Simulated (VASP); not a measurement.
# CsNa3 (Fm-3m) in VASP: notebook

CsNa3 is run at these levels: LDA; tasks: single point, relaxation of cell and atoms.

Everything below comes from runs of VASP 6.6.1. Logs are shortened: lines on timing, memory, paths and dates and some standing lists are left out, and cuts for length are marked.

## 1. The cell of the first run

The structure is cubic, space group Fm-3m (No. 225). The conventional cell has a = 9.105 Å, b = 9.105 Å, c = 9.105 Å, α = 90.00°, β = 90.00°, γ = 90.00°. Cs (site symmetry m-3m) has 14 Na at 3.94 to 4.55 Å within 5.2 Å. Within 5.2 Å of Na (site symmetry -43m) lie 4 Cs at 3.94 Å and 10 Na at 3.94 to 4.55 Å. Within 5.2 Å of Na (site symmetry m-3m) lie 8 Na at 3.94 Å and 6 Cs at 4.55 Å.

## 2. Single point, LDA

Input file INCAR:

```
  ALGO = Fast
  EDIFF = 1E-6
  ENCUT = 520
  ISIF = 2
  ISMEAR = 0
  LASPH = True
  LCHARG = False
  LREAL = False
  LWAVE = False
  NBANDS = 23
  NELM = 60
  PREC = Accurate
  SIGMA = 0.1
```

Input file KPOINTS:

```
k-points
0
Gamma
  8 8 8
```

Input file POSCAR:

```
CsNa3
1.0
   -4.5526312853      0.0000000000      4.5526312853
    0.0000000000      4.5526312853      4.5526312853
   -4.5526312853      4.5526312853      0.0000000000
Cs Na
1 3
Direct
    0.0000000000      0.0000000000      0.0000000000
    0.7500000000      0.7500000000      0.7500000000
    0.2500000000      0.2500000000      0.2500000000
    0.5000000000      0.5000000000      0.5000000000
```

Potentials or basis: VASP PAW LDA potentials, release 64 (Cs_sv, Na_pv).

Command:

```sh
> cat potpaw_LDA.64/Cs_sv/POTCAR potpaw_LDA.64/Na_pv/POTCAR > POTCAR
> mpirun -np 1 vasp_std > vasp.out
```

OUTCAR:

```text
EDIFF = 1E-6
   ENCUT = 520
   ISIF = 2
   ISMEAR = 0
   LASPH = True
   LREAL = False
   NELM = 60
   PREC = Accurate

 ion  position               nearest neighbor table
   1  0.000  0.000  0.000-
   2  0.750  0.750  0.750-
   3  0.250  0.250  0.250-
   4  0.500  0.500  0.500-

  LATTYP: Found a face centered cubic cell.
 ALAT       =     9.1052625706

  Lattice vectors:

 A1 = (  -4.5526312853,   0.0000000000,   4.5526312853)
 A2 = (   0.0000000000,   4.5526312853,   4.5526312853)
 A3 = (  -4.5526312853,   4.5526312853,   0.0000000000)

Analysis of symmetry for initial positions (statically):
=====================================================================
 Subroutine PRICEL returns:
 Original cell was already a primitive cell.

 Routine SETGRP: Setting up the symmetry group for a
 face centered cubic supercell.

 Subroutine GETGRP returns: Found 48 space group operations
 (whereof 48 operations were pure point group operations)
 out of a pool of 48 trial point group operations.

The static configuration has the point symmetry O_h .

Analysis of symmetry for dynamics (positions and initial velocities):
=====================================================================
 Subroutine PRICEL returns:
 Original cell was already a primitive cell.

 Routine SETGRP: Setting up the symmetry group for a
 face centered cubic supercell.

 Subroutine GETGRP returns: Found 48 space group operations
 (whereof 48 operations were pure point group operations)
 out of a pool of 48 trial point group operations.

The dynamic configuration has the point symmetry O_h .

 Subroutine INISYM returns: Found 48 space group operations
 (whereof 48 operations are pure point group operations),
 and found     1 'primitive' translations

----------------------------------------------------------------------------------------

                                     Primitive cell

  volume of cell :     188.7198

  direct lattice vectors                    reciprocal lattice vectors
    -4.552631285  0.000000000  4.552631285    -0.109826597 -0.109826597  0.109826597
     0.000000000  4.552631285  4.552631285     0.109826597  0.109826597  0.109826597
    -4.552631285  4.552631285  0.000000000    -0.109826597  0.109826597 -0.109826597

  length of vectors
     6.438392908  6.438392908  6.438392908     0.190225245  0.190225245  0.190225245

  position of ions in fractional coordinates (direct lattice)
     0.000000000  0.000000000  0.000000000
     0.750000000  0.750000000  0.750000000
     0.250000000  0.250000000  0.250000000
     0.500000000  0.500000000  0.500000000

  ion indices of the primitive-cell ions
   primitive index   ion index
                 1           1
                 2           2
                 3           3
                 4           4

----------------------------------------------------------------------------------------

 KPOINTS: k-points

Automatic generation of k-mesh.
 Grid dimensions read from file:
 generate k-points for:    8    8    8

 Generating k-lattice:

  Cartesian coordinates                     Fractional coordinates (reciprocal lattice)
    -0.013728325 -0.013728325  0.013728325     0.125000000  0.000000000  0.000000000
     0.013728325  0.013728325  0.013728325     0.000000000  0.125000000  0.000000000
    -0.013728325  0.013728325 -0.013728325     0.000000000  0.000000000  0.125000000

  Length of vectors
     0.023778156  0.023778156  0.023778156

  Shift w.r.t. Gamma in fractional coordinates (k-lattice)
     0.000000000  0.000000000  0.000000000

 Subroutine IBZKPT returns following result:
 ===========================================

 Found     29 irreducible k-points:

 Following reciprocal coordinates:
            Coordinates               Weight
  0.000000  0.000000  0.000000      1.000000
  0.125000  0.000000  0.000000      8.000000
  0.250000  0.000000  0.000000      8.000000
  0.375000  0.000000  0.000000      8.000000
  0.500000  0.000000  0.000000      4.000000
  0.125000  0.125000  0.000000      6.000000
[... 16 lines left out ...]
  0.500000  0.250000  0.125000     48.000000
 -0.375000  0.250000  0.125000     24.000000
 [... further k-points ...]
   k-points           NKPTS =     29   k-points in BZ     NKDIM =     29   number of bands    NBANDS=     23
   number of dos      NEDOS =    301   number of ions     NIONS =      4
   total plane-waves  NPLWV = 110592
   dimension x,y,z NGX =    48 NGY =   48 NGZ =   48
   dimension x,y,z NGXF=    96 NGYF=   96 NGZF=   96
   ions per type =               1   3
   NGX,Y,Z   is equivalent  to a cutoff of  12.39, 12.39, 12.39 a.u.
   NGXF,Y,Z  is equivalent  to a cutoff of  24.79, 24.79, 24.79 a.u.
 SYSTEM =  unknown system
   PREC   = accura    normal or accurate (medium, high low for compatibility)
   ISTART =      0    job   : 0-new  1-cont  2-samecut
   ICHARG =      2    charge: 1-file 2-atom 10-const
   ISPIN  =      1    spin polarized calculation?
   LNONCOLLINEAR =      F non collinear calculations
   LSORBIT =      F    spin-orbit coupling
   LASPH  =      T    aspherical Exc in radial PAW
   ENCUT  =  520.0 eV  38.22 Ry    6.18 a.u.  11.97 11.97 11.97*2*pi/ulx,y,z
   NELM   =     60;   NELMIN=  2; NELMDL= -5     # of ELM steps
   EDIFF  = 0.1E-05   stopping-criterion for ELM
   LREAL  =      F    real-space projection
   EDIFFG = 0.1E-04   stopping-criterion for IOM
   NSW    =      0    number of steps for IOM
   IBRION =     -1    ionic relax: 0-MD 1-quasi-New 2-CG
   NFREE  =      0    steps in history (QN), initial steepest desc. (CG)
   ISIF   =      2    stress and relaxation
   ISYM   =      2    0-nonsym 1-usesym 2-fastsym
   POTIM  = 0.5000    time-step for ionic-motion
   TEBEG  =    0.0;   TEEND  =   0.0 temperature during run
   PSTRESS=    0.0 pullay stress
   NELECT =      30.0000    total number of electrons
   NUPDOWN=      -1.0000    fix difference up-down
   EMIN   =  10.00;   EMAX   =-10.00  energy-range for DOS
   EFERMI =   0.00;   METHOD = LEGACY
   ISMEAR =     0;   SIGMA  =   0.10  broadening in eV -4-tet -1-fermi 0-gaus
   EFERMI_NEDOS =   21; number of points for ismear=-14 and -15
   IALGO  =     68    algorithm
   IMIX   =      4    mixing-type and parameters
     AMIX     =   0.40;   BMIX     =  1.00
     AMIX_MAG =   1.60;   BMIX_MAG =  1.00
  volume/ion in A,a.u.               =      47.18       318.39
  Fermi-wavevector in a.u.,A,eV,Ry     =   0.886835  1.675875 10.700657  0.786476
  Thomas-Fermi vector in A             =   2.008054
   LORBIT       =      0    0 simple, 1 ext, 2 COOP (PROOUT), +10 PAW based schemes
   GGA     = CA    functional components
   LHFCALC =     F    Hartree Fock is set to
   AEXX    =    0.0000 exact exchange contribution
   IVDW    =     0    specifies the selected vdW correction
   LEPSILON=     F    determine dielectric tensor
   LRPA    =     F    only Hartree local field effects (RPA)
 non-spin polarized calculation
 RMM-DIIS sequential band-by-band and
 Gauss-broadening in eV      SIGMA  =   0.10
  energy-cutoff  :      520.00
  volume of cell :      188.72
 maximum number of plane-waves:      5104
   NGX = 23   NGY = 23   NGZ = 23

 number of electron      29.9999999 magnetization

 Free energy of the ion-electron system (eV)
  ---------------------------------------------------
  ext. energy  EPLUGINS =         0.00000000
  ---------------------------------------------------
  free energy    TOTEN  =        -5.13282332 eV

  energy without entropy =       -5.11605794  energy(sigma->0) =       -5.12444063

 E-fermi :   0.4992     XC(G=0):  -6.7038

 val. band max:        0.4799732431   @ k =   0.5000   0.3750   0.1250
 cond. band min:       0.5011420402   @ k =   0.3750   0.3750   0.0000
 fundamental gap:      0.0211687971
 Fermi energy:         0.4992036524

 k-point     1 :       0.0000    0.0000    0.0000
  band No.  band energies     occupation
      1     -24.5766      2.00000
      2     -24.5766      2.00000
      3     -24.5766      2.00000
      4     -24.5750      2.00000
      5     -24.5750      2.00000
      6     -24.5750      2.00000
[... 15 lines left out ...]
     22       3.3568      0.00000
     23       3.3568      0.00000

 k-point     2 :       0.1250    0.0000    0.0000
  band No.  band energies     occupation
      1     -24.5765      2.00000
      2     -24.5765      2.00000
      3     -24.5765      2.00000
      4     -24.5750      2.00000
      5     -24.5750      2.00000
      6     -24.5750      2.00000
[... 15 lines left out ...]
     22       3.8129      0.00000
     23       3.8129      0.00000

 k-point     3 :       0.2500    0.0000    0.0000
  band No.  band energies     occupation
      1     -24.5764      2.00000
      2     -24.5763      2.00000
      3     -24.5763      2.00000
      4     -24.5752      2.00000
      5     -24.5752      2.00000
      6     -24.5752      2.00000
[... 15 lines left out ...]
     22       4.3405      0.00000
     23       4.3407      0.00000

 k-point     4 :       0.3750    0.0000    0.0000
  band No.  band energies     occupation
      1     -24.5762      2.00000
      2     -24.5761      2.00000
      3     -24.5761      2.00000
      4     -24.5755      2.00000
      5     -24.5755      2.00000
      6     -24.5755      2.00000
[... 15 lines left out ...]
     22       4.1025      0.00000
     23       4.1025      0.00000

 k-point     5 :       0.5000    0.0000    0.0000
  band No.  band energies     occupation
      1     -24.5760      2.00000
      2     -24.5758      2.00000
      3     -24.5758      2.00000
      4     -24.5757      2.00000
      5     -24.5757      2.00000
      6     -24.5757      2.00000
[... 15 lines left out ...]
     22       3.6382      0.00000
     23       3.6382      0.00000

 k-point     6 :       0.1250    0.1250    0.0000
  band No.  band energies     occupation
      1     -24.5766      2.00000
      2     -24.5766      2.00000
      3     -24.5763      2.00000
      4     -24.5753      2.00000
      5     -24.5749      2.00000
      6     -24.5749      2.00000
[... 15 lines left out ...]
     22       3.6478      0.00000
     23       3.7923      0.00000

 k-point     7 :       0.2500    0.1250    0.0000
  band No.  band energies     occupation
      1     -24.5766      2.00000
      2     -24.5766      2.00000
      3     -24.5760      2.00000
      4     -24.5756      2.00000
      5     -24.5750      2.00000
      6     -24.5750      2.00000
[... 353 lines left out ...]
     22       4.0666      0.00000
     23       5.1808      0.00000

 k-point    21 :       0.5000    0.5000    0.0000
  band No.  band energies     occupation
      1     -24.5773      2.00000
      2     -24.5769      2.00000
      3     -24.5769      2.00000
      4     -24.5747      2.00000
      5     -24.5747      2.00000
      6     -24.5745      2.00000
[... 15 lines left out ...]
     22       3.8476      0.00000
     23       5.8805      0.00000

 k-point    22 :       0.3750    0.2500    0.1250
  band No.  band energies     occupation
      1     -24.5768      2.00000
      2     -24.5764      2.00000
      3     -24.5761      2.00000
      4     -24.5756      2.00000
      5     -24.5752      2.00000
      6     -24.5748      2.00000
[... 15 lines left out ...]
     22       4.3080      0.00000
     23       4.4104      0.00000

 k-point    23 :       0.5000    0.2500    0.1250
  band No.  band energies     occupation
      1     -24.5769      2.00000
      2     -24.5764      2.00000
      3     -24.5762      2.00000
      4     -24.5755      2.00000
      5     -24.5752      2.00000
      6     -24.5748      2.00000
[... 15 lines left out ...]
     22       4.2428      0.00000
     23       4.2767      0.00000

 k-point    24 :      -0.3750    0.2500    0.1250
  band No.  band energies     occupation
      1     -24.5769      2.00000
      2     -24.5766      2.00000
      3     -24.5759      2.00000
      4     -24.5758      2.00000
      5     -24.5750      2.00000
      6     -24.5750      2.00000
[... 15 lines left out ...]
     22       4.0890      0.00000
     23       4.1453      0.00000

 [... further k-points ...]
[... 5 lines left out ...]
  --------------------------------------------------------------------------------------
  -------------------------------------------------------------------------------------
  Total       -0.0409559     -0.0409559     -0.0409559      0.0000000      0.0000000      0.0000000
  in kB       -0.3477042     -0.3477042     -0.3477042      0.0000000      0.0000000      0.0000000
  external PRESSURE =      -0.3477042 kB  Pullay stress =       0.0000000 kB

 VOLUME and BASIS-vectors are now :
 -----------------------------------------------------------------------------
  energy-cutoff  :      520.00
  volume of cell :      188.72
      direct lattice vectors                 reciprocal lattice vectors
    -4.552631285  0.000000000  4.552631285    -0.109826597 -0.109826597  0.109826597
     0.000000000  4.552631285  4.552631285     0.109826597  0.109826597  0.109826597
    -4.552631285  4.552631285  0.000000000    -0.109826597  0.109826597 -0.109826597

 POSITION                                       TOTAL-FORCE (eV/Angst)
 -----------------------------------------------------------------------------------
      0.00000      0.00000      0.00000         0.000000     -0.000000     -0.000000
     -6.82895      6.82895      6.82895         0.000000     -0.000000     -0.000000
     -2.27632      2.27632      2.27632        -0.000000      0.000000      0.000000
     -4.55263      4.55263      4.55263         0.000000     -0.000000     -0.000000
 -----------------------------------------------------------------------------------
    total drift:                                0.000000     -0.000000      0.000000

  FREE ENERGIE OF THE ION-ELECTRON SYSTEM (eV)
  ---------------------------------------------------
  free  energy   TOTEN  =        -5.1328233184 eV

  energy  without entropy=       -5.1160579445  energy(sigma->0) =       -5.12444063
```

Run time: 50 s. Hardware: 1 thread of Intel Xeon 6975P-C (Granite Rapids), shared host; peak memory 0.3 GiB.

What came out:

```
Free energy            : -5.1328 eV
Pressure               : 0.0 GPa
Band gap on the k mesh : zero (bands 15 and 16 overlap by 1.70 eV)
```

Caveat: spin-orbit coupling is left out, which moves the levels of the heavy elements.

## 3. Relaxation of cell and atoms, LDA

This run uses another cell than the first one, of 52.95 Å³/atom.

Input file INCAR:

```
  PREC = Accurate
  ENCUT = 600
  EDIFF = 1E-7
  ISMEAR = 0
  SIGMA = 0.1
  LREAL = F
  LASPH = T
  NELM = 60
  ALGO = Fast
  ISIF = 3
  LWAVE = F
  LCHARG = F
  IBRION = 2
  NSW = 100
  EDIFFG = -0.005
```

Input file KPOINTS:

```
Automatic mesh
0
Gamma
  8 8 8
```

Input file POSCAR:

```
CsNa3
1.0
   -4.7311220000      0.0000000000      4.7311220000
    0.0000000000      4.7311220000      4.7311220000
   -4.7311220000      4.7311220000      0.0000000000
Cs Na
1 3
Direct
    0.0000000000      0.0000000000      0.0000000000
    0.7500000000      0.7500000000      0.7500000000
    0.2500000000      0.2500000000      0.2500000000
    0.5000000000      0.5000000000      0.5000000000
```

Potentials or basis: VASP PAW LDA potentials, release 64 (Cs_sv, Na_pv).

Command:

```sh
> cat potpaw_LDA.64/Cs_sv/POTCAR potpaw_LDA.64/Na_pv/POTCAR > POTCAR
> mpirun -np 1 vasp_std > vasp.out
```

It took 4.9 min on 1 thread of Intel Xeon 6975P-C (Granite Rapids), shared host; peak memory 0.39 GiB.

Results (log left out):

```yaml
Free_energy: -5.1337 eV
Relaxed_volume: 46.40 Å³/atom
Relaxed_cell: a = 6.403 Å, b = 6.403 Å, c = 6.403 Å, α = 60.00°, β = 60.00°, γ = 60.00°
Space_group_after_relaxing_to_0.1_Å: Fm-3m (No. 225)
Energy_gained_by_relaxing: 12.0 meV/atom
Ionic_steps: 4
Pressure_after_relaxing: 0.0 GPa
Band_gap_on_the_k_mesh: zero (bands 15 and 16 overlap by 1.70 eV)
```

Step by step:
| step | energy change (eV) | largest force (eV/Å) | pressure (GPa) | volume (Å³) |
| --- | --- | --- | --- | --- |
| 1 | 0.0000 | 0.0000 | -0.59 | 211.80 |
| 2 | -0.0195 | 0.0000 | -0.45 | 205.92 |
| 3 | -0.0368 | 0.0000 | -0.28 | 198.99 |
| 4 | -0.0482 | 0.0000 | 0.01 | 185.61 |

Final structure:
```
CELL_PARAMETERS angstrom
-4.52752 0.00000 4.52752
0.00000 4.52752 4.52752
-4.52752 4.52752 0.00000
ATOMIC_POSITIONS crystal
Cs 0.00000 0.00000 0.00000
Na 0.75000 0.75000 0.75000
Na 0.25000 0.25000 0.25000
Na 0.50000 0.50000 0.50000
```

Levels at points of the mesh, in eV from the Fermi level:
| k point | band 11 | band 12 | band 13 | band 14 | band 15 | band 16 | band 17 | band 18 | band 19 |
| --- | --- | --- | --- | --- | --- | --- | --- | --- | --- |
| (0.00, 0.00, 0.00) | -9.95 | -9.95 | -9.95 | -2.71 | 1.25 | 1.25 | 1.25 | 2.44 | 2.44 |
| (0.50, 0.00, 0.00) | -9.99 | -9.95 | -9.95 | -1.26 | -1.10 | 1.06 | 1.06 | 2.33 | 2.60 |
| (0.50, 0.50, 0.00) | -9.99 | -9.96 | -9.96 | -0.97 | -0.56 | 0.06 | 1.24 | 1.24 | 1.77 |

Caveat: spin-orbit coupling is left out, which moves the levels of the heavy elements.

The gap in the log of VASP goes by the Fermi energy; the results here count the filled bands.